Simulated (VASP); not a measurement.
# B4OsW (P-6m2) in VASP: single point with PBEsol

Aim: the single point of B4OsW with PBEsol.

Everything below comes from runs of VASP 6.6.1. Logs are shortened: lines on timing, memory, paths and dates and some standing lists are left out, and cuts for length are marked.

### Step 1. The cell of the first run

It takes space group P-6m2 (No. 187, hexagonal). Conventional cell: a = 2.930 Å, b = 2.930 Å, c = 7.549 Å, α = 90.00°, β = 90.00°, γ = 120.00°. B (site symmetry 3m) has 3 B at 1.83 Å and 1 Os at 2.21 Å and 3 W at 2.30 Å within 2.4 Å. B (site symmetry 3m) has 3 B at 1.83 Å and 1 W at 2.25 Å and 3 Os at 2.27 Å within 2.4 Å. Os (site symmetry -6m2) has 8 B at 2.21 to 2.27 Å and 6 Os at 2.93 Å within 3.0 Å. Within 3.0 Å of W (site symmetry -6m2) lie 8 B at 2.25 to 2.30 Å and 6 W at 2.93 Å.

### Step 2. Single point, PBEsol

Contents of INCAR:

```
SYSTEM = B4OsW
  PREC = Accurate
  ENCUT = 600
  EDIFF = 1E-6
  ISMEAR = 0
  SIGMA = 0.1
  LREAL = .False.
  LASPH = .True.
  NELM = 120
  ALGO = Normal
  ISIF = 2
  LWAVE = .False.
  LCHARG = .False.
  GGA = PS
  NBANDS = 26
  GGA_COMPAT = .False.
```

Contents of KPOINTS:

```
regular mesh
0
Gamma
  9 9 3
  0 0 0
```

Contents of POSCAR:

```
B4OsW
1.0
    2.9301064101      0.0000000000      0.0000000000
   -1.4650532051      2.5375465335      0.0000000000
    0.0000000000      0.0000000000      7.5485082434
B Os W
4 1 1
Direct
    0.0000000000      0.0000000000      0.7071690000
    0.6666666667      0.3333333333      0.7986020000
    0.6666666667      0.3333333333      0.2013980000
    0.0000000000      0.0000000000      0.2928310000
    0.0000000000      0.0000000000      0.0000000000
    0.6666666667      0.3333333333      0.5000000000
```

Potentials or basis: VASP PAW PBE potentials, release 64 (B, Os, W_sv).

Started as:

```bash
cat potpaw_PBE.64/B/POTCAR potpaw_PBE.64/Os/POTCAR potpaw_PBE.64/W_sv/POTCAR > POTCAR
mpirun -np 1 vasp_std > vasp.out
```

OUTCAR:

```text
SYSTEM = B4OsW
   PREC = Accurate
   ENCUT = 600
   EDIFF = 1E-6
   ISMEAR = 0
   LREAL = .False.
   LASPH = .True.
   NELM = 120
   ISIF = 2
   GGA = PS

 ion  position               nearest neighbor table
   1  0.000  0.000  0.707-   2 1.83   2 1.83   2 1.83   5 2.21   6 2.30   6 2.30   6 2.30
   2  0.667  0.333  0.799-   1 1.83   1 1.83   1 1.83   6 2.25   5 2.27   5 2.27   5 2.27
   3  0.667  0.333  0.201-   4 1.83   4 1.83   4 1.83   6 2.25   5 2.27   5 2.27   5 2.27
   4  0.000  0.000  0.293-   3 1.83   3 1.83   3 1.83   5 2.21   6 2.30   6 2.30   6 2.30
   5  0.000  0.000  0.000-   1 2.21   4 2.21   2 2.27   3 2.27   3 2.27   2 2.27   2 2.27   3 2.27

   6  0.667  0.333  0.500-   2 2.25   3 2.25   1 2.30   4 2.30   1 2.30   4 2.30   1 2.30   4 2.30

  LATTYP: Found a hexagonal cell.
 ALAT       =     2.9301064101
 C/A-ratio  =     2.5761891163

  Lattice vectors:

 A1 = (   2.9301064101,   0.0000000000,   0.0000000000)
 A2 = (  -1.4650532051,   2.5375465335,   0.0000000000)
 A3 = (   0.0000000000,   0.0000000000,   7.5485082434)

Analysis of symmetry for initial positions (statically):
=====================================================================
 Subroutine PRICEL returns:
 Original cell was already a primitive cell.

 Routine SETGRP: Setting up the symmetry group for a
 hexagonal supercell.

 Subroutine GETGRP returns: Found 12 space group operations
 (whereof 12 operations were pure point group operations)
 out of a pool of 24 trial point group operations.

The static configuration has the point symmetry D_3h.

Analysis of symmetry for dynamics (positions and initial velocities):
=====================================================================
 Subroutine PRICEL returns:
 Original cell was already a primitive cell.

 Routine SETGRP: Setting up the symmetry group for a
 hexagonal supercell.

 Subroutine GETGRP returns: Found 12 space group operations
 (whereof 12 operations were pure point group operations)
 out of a pool of 24 trial point group operations.

The dynamic configuration has the point symmetry D_3h.

 Subroutine INISYM returns: Found 12 space group operations
 (whereof 12 operations are pure point group operations),
 and found     1 'primitive' translations

----------------------------------------------------------------------------------------

                                     Primitive cell

  volume of cell :      56.1253

  direct lattice vectors                    reciprocal lattice vectors
     2.930106410  0.000000000  0.000000000     0.341284534  0.197040722  0.000000000
    -1.465053205  2.537546534  0.000000000     0.000000000  0.394081443  0.000000000
     0.000000000  0.000000000  7.548508243     0.000000000  0.000000000  0.132476506

  length of vectors
     2.930106410  2.930106364  7.548508243     0.394081437  0.394081443  0.132476506

  position of ions in fractional coordinates (direct lattice)
     0.000000000  0.000000000  0.707169000
     0.666666667  0.333333333  0.798602000
     0.666666667  0.333333333  0.201398000
     0.000000000  0.000000000  0.292831000
     0.000000000  0.000000000  0.000000000
     0.666666667  0.333333333  0.500000000

  ion indices of the primitive-cell ions
   primitive index   ion index
                 1           1
                 2           2
                 3           3
                 4           4
                 5           5
                 6           6

----------------------------------------------------------------------------------------

 KPOINTS: regular mesh

Automatic generation of k-mesh.
 Grid dimensions read from file:
 generate k-points for:    9    9    3

 Generating k-lattice:

  Cartesian coordinates                     Fractional coordinates (reciprocal lattice)
     0.037920504  0.021893414  0.000000000     0.111111111  0.000000000  0.000000000
     0.000000000  0.043786827  0.000000000     0.000000000  0.111111111  0.000000000
     0.000000000  0.000000000  0.044158835     0.000000000  0.000000000  0.333333333

  Length of vectors
     0.043786826  0.043786827  0.044158835

  Shift w.r.t. Gamma in fractional coordinates (k-lattice)
     0.000000000  0.000000000  0.000000000

 Subroutine IBZKPT returns following result:
 ===========================================

 Found     24 irreducible k-points:

 Following reciprocal coordinates:
            Coordinates               Weight
  0.000000  0.000000  0.000000      1.000000
  0.111111 -0.000000  0.000000      6.000000
  0.222222  0.000000  0.000000      6.000000
  0.333333  0.000000  0.000000      6.000000
  0.444444  0.000000  0.000000      6.000000
  0.111111  0.111111  0.000000      6.000000
[... 16 lines left out ...]
  0.333333  0.222222  0.333333     24.000000
  0.333333  0.333333  0.333333      4.000000
   k-points           NKPTS =     24   k-points in BZ     NKDIM =     24   number of bands    NBANDS=     26
   number of dos      NEDOS =    301   number of ions     NIONS =      6
   total plane-waves  NPLWV =  34560
   dimension x,y,z NGX =    24 NGY =   24 NGZ =   60
   dimension x,y,z NGXF=    48 NGYF=   48 NGZF=  120
   ions per type =               4   1   1
   NGX,Y,Z   is equivalent  to a cutoff of  13.62, 13.62, 13.21 a.u.
   NGXF,Y,Z  is equivalent  to a cutoff of  27.23, 27.23, 26.43 a.u.
 SYSTEM =  B4OsW
   PREC   = accura    normal or accurate (medium, high low for compatibility)
   ISTART =      0    job   : 0-new  1-cont  2-samecut
   ICHARG =      2    charge: 1-file 2-atom 10-const
   ISPIN  =      1    spin polarized calculation?
   LNONCOLLINEAR =      F non collinear calculations
   LSORBIT =      F    spin-orbit coupling
   LASPH  =      T    aspherical Exc in radial PAW
   ENCUT  =  600.0 eV  44.10 Ry    6.64 a.u.   5.85  5.85 15.08*2*pi/ulx,y,z
   NELM   =    120;   NELMIN=  2; NELMDL= -5     # of ELM steps
   EDIFF  = 0.1E-05   stopping-criterion for ELM
   LREAL  =      F    real-space projection
   EDIFFG = 0.1E-04   stopping-criterion for IOM
   NSW    =      0    number of steps for IOM
   IBRION =     -1    ionic relax: 0-MD 1-quasi-New 2-CG
   NFREE  =      0    steps in history (QN), initial steepest desc. (CG)
   ISIF   =      2    stress and relaxation
   ISYM   =      2    0-nonsym 1-usesym 2-fastsym
   POTIM  = 0.5000    time-step for ionic-motion
   TEBEG  =    0.0;   TEEND  =   0.0 temperature during run
   PSTRESS=    0.0 pullay stress
   NELECT =      34.0000    total number of electrons
   NUPDOWN=      -1.0000    fix difference up-down
   EMIN   =  10.00;   EMAX   =-10.00  energy-range for DOS
   EFERMI =   0.00;   METHOD = LEGACY
   ISMEAR =     0;   SIGMA  =   0.10  broadening in eV -4-tet -1-fermi 0-gaus
   EFERMI_NEDOS =   21; number of points for ismear=-14 and -15
   IALGO  =     38    algorithm
   IMIX   =      4    mixing-type and parameters
     AMIX     =   0.40;   BMIX     =  1.00
     AMIX_MAG =   1.60;   BMIX_MAG =  1.00
  volume/ion in A,a.u.               =       9.35        63.13
  Fermi-wavevector in a.u.,A,eV,Ry     =   1.385208  2.617663 26.106871  1.918801
  Thomas-Fermi vector in A             =   2.509640
   LORBIT       =      0    0 simple, 1 ext, 2 COOP (PROOUT), +10 PAW based schemes
   GGA     = PS    functional components
   LHFCALC =     F    Hartree Fock is set to
   AEXX    =    0.0000 exact exchange contribution
   IVDW    =     0    specifies the selected vdW correction
   LEPSILON=     F    determine dielectric tensor
   LRPA    =     F    only Hartree local field effects (RPA)
 non-spin polarized calculation
 Gauss-broadening in eV      SIGMA  =   0.10
  energy-cutoff  :      600.00
  volume of cell :       56.13
 maximum number of plane-waves:      1889
 NGX is ok and might be reduce to    24
   NGX = 11   NGY = 11   NGZ = 31

 number of electron      34.0000000 magnetization

 Free energy of the ion-electron system (eV)
  ---------------------------------------------------
  ext. energy  EPLUGINS =         0.00000000
  ---------------------------------------------------
  free energy    TOTEN  =       -56.06721737 eV

  energy without entropy =      -56.05258186  energy(sigma->0) =      -56.05989961

 E-fermi :   8.8647     XC(G=0): -13.1718

 val. band max:        8.8440721068   @ k =   0.3333   0.2222   0.3333
 cond. band min:       8.8867479247   @ k =   0.3333   0.1111   0.3333
 fundamental gap:      0.0426758179
 Fermi energy:         8.8647030365

 k-point     1 :       0.0000    0.0000    0.0000
  band No.  band energies     occupation
      1     -64.6635      2.00000
      2     -29.0986      2.00000
      3     -28.5690      2.00000
      4     -28.5690      2.00000
      5      -5.2108      2.00000
      6      -3.0188      2.00000
[... 18 lines left out ...]
     25      15.4542      0.00000
     26      15.4542      0.00000

 k-point     2 :       0.1111   -0.0000    0.0000
  band No.  band energies     occupation
      1     -64.6575      2.00000
      2     -29.0845      2.00000
      3     -28.6567      2.00000
      4     -28.5892      2.00000
      5      -4.9480      2.00000
      6      -2.8688      2.00000
[... 18 lines left out ...]
     25      15.3728      0.00000
     26      16.2047      0.00000

 k-point     3 :       0.2222    0.0000    0.0000
  band No.  band energies     occupation
      1     -64.6422      2.00000
      2     -29.0489      2.00000
      3     -28.8739      2.00000
      4     -28.6400      2.00000
      5      -4.1970      2.00000
      6      -2.4216      2.00000
[... 18 lines left out ...]
     25      15.8693      0.00000
     26      17.6173      0.00000

 k-point     4 :       0.3333    0.0000    0.0000
  band No.  band energies     occupation
      1     -64.6248      2.00000
      2     -29.1132      2.00000
      3     -29.0080      2.00000
      4     -28.6971      2.00000
      5      -3.0549      2.00000
      6      -1.6880      2.00000
[... 18 lines left out ...]
     25      16.0040      0.00000
     26      16.5991      0.00000

 k-point     5 :       0.4444    0.0000    0.0000
  band No.  band energies     occupation
      1     -64.6135      2.00000
      2     -29.2653      2.00000
      3     -28.9811      2.00000
      4     -28.7341      2.00000
      5      -1.7346      2.00000
      6      -0.7128      2.00000
[... 18 lines left out ...]
     25      15.7526      0.00000
     26      16.6444      0.00000

 k-point     6 :       0.1111    0.1111    0.0000
  band No.  band energies     occupation
      1     -64.6468      2.00000
      2     -29.0597      2.00000
      3     -28.8011      2.00000
      4     -28.6327      2.00000
      5      -4.4405      2.00000
      6      -2.5699      2.00000
[... 427 lines left out ...]
 k-point    21 :       0.4444    0.1111    0.3333
  band No.  band energies     occupation
      1     -64.6104      2.00000
      2     -29.2592      2.00000
      3     -28.9740      2.00000
      4     -28.7937      2.00000
      5      -1.1535      2.00000
      6      -0.6544      2.00000
[... 18 lines left out ...]
     25      16.1393      0.00000
     26      17.0115      0.00000

 k-point    22 :       0.2222    0.2222    0.3333
  band No.  band energies     occupation
      1     -64.6172      2.00000
      2     -29.1249      2.00000
      3     -28.9900      2.00000
      4     -28.8191      2.00000
      5      -2.1955      2.00000
      6      -1.5950      2.00000
[... 18 lines left out ...]
     25      16.8838      0.00000
     26      18.0144      0.00000

 k-point    23 :       0.3333    0.2222    0.3333
  band No.  band energies     occupation
      1     -64.6085      2.00000
      2     -29.1785      2.00000
      3     -28.9694      2.00000
      4     -28.9134      2.00000
      5      -0.9931      2.00000
      6      -0.5693      2.00000
[... 18 lines left out ...]
     25      16.9685      0.00000
     26      17.7444      0.00000

 k-point    24 :       0.3333    0.3333    0.3333
  band No.  band energies     occupation
      1     -64.6054      2.00000
      2     -29.0868      2.00000
      3     -29.0586      2.00000
      4     -28.9623      2.00000
      5      -0.2112      2.00000
      6      -0.0116      2.00000
[... 18 lines left out ...]
     25      16.8180      0.00000
     26      18.6872      0.00000

------------------------ aborting loop because EDIFF is reached ----------------------------------------

  FORCE on cell =-STRESS in cart. coord.  units (eV):
  Direction    XX          YY          ZZ          XY          YZ          ZX
  --------------------------------------------------------------------------------------
  -------------------------------------------------------------------------------------
  Total       -2.2483113     -2.2483112     -2.2424389      0.0000000     -0.0000000      0.0000000
  in kB      -64.1812955    -64.1812928    -64.0136602      0.0000000     -0.0000000      0.0000000
  external PRESSURE =     -64.1254162 kB  Pullay stress =       0.0000000 kB

 VOLUME and BASIS-vectors are now :
 -----------------------------------------------------------------------------
  energy-cutoff  :      600.00
  volume of cell :       56.13
      direct lattice vectors                 reciprocal lattice vectors
     2.930106410  0.000000000  0.000000000     0.341284534  0.197040722  0.000000000
    -1.465053205  2.537546534  0.000000000     0.000000000  0.394081443  0.000000000
     0.000000000  0.000000000  7.548508243     0.000000000  0.000000000  0.132476506

 POSITION                                       TOTAL-FORCE (eV/Angst)
 -----------------------------------------------------------------------------------
      0.00000      0.00000      5.33807        -0.000000     -0.000000     -0.104139
      1.46505      0.84585      6.02825         0.000000      0.000000     -0.004396
      1.46505      0.84585      1.52025        -0.000000      0.000000      0.004396
      0.00000      0.00000      2.21044        -0.000000     -0.000000      0.104139
      0.00000      0.00000      0.00000         0.000000      0.000000      0.000000
      1.46505      0.84585      3.77425        -0.000000      0.000000      0.000000
 -----------------------------------------------------------------------------------
    total drift:                               -0.000000     -0.000000      0.000000

  FREE ENERGIE OF THE ION-ELECTRON SYSTEM (eV)
  ---------------------------------------------------
  free  energy   TOTEN  =       -56.0672173657 eV

  energy  without entropy=      -56.0525818592  energy(sigma->0) =      -56.05989961
```

Run time: 39 s. Hardware: 1 thread of Intel Xeon (Emerald Rapids), shared host; peak memory 0.2 GiB.

What came out:

- Free energy: -56.0672 eV
- Pressure: -6.4 GPa
- Largest force: 0.104 eV/Å
- Band gap on the k mesh: zero (bands 17 and 18 overlap by 0.92 eV)

Forces on the atoms (eV/Å):
```
B    0.000  0.000 -0.104
B    0.000  0.000 -0.004
B    0.000  0.000  0.004
B    0.000  0.000  0.104
Os   0.000  0.000  0.000
W    0.000  0.000  0.000
```

Caveat: the cell stands under tension; the PAW data sets were made with another functional, which shifts forces and pressure a little; spin-orbit coupling is left out, which moves the levels of the heavy elements.

The gap in the log of VASP goes by the Fermi energy; the results here count the filled bands.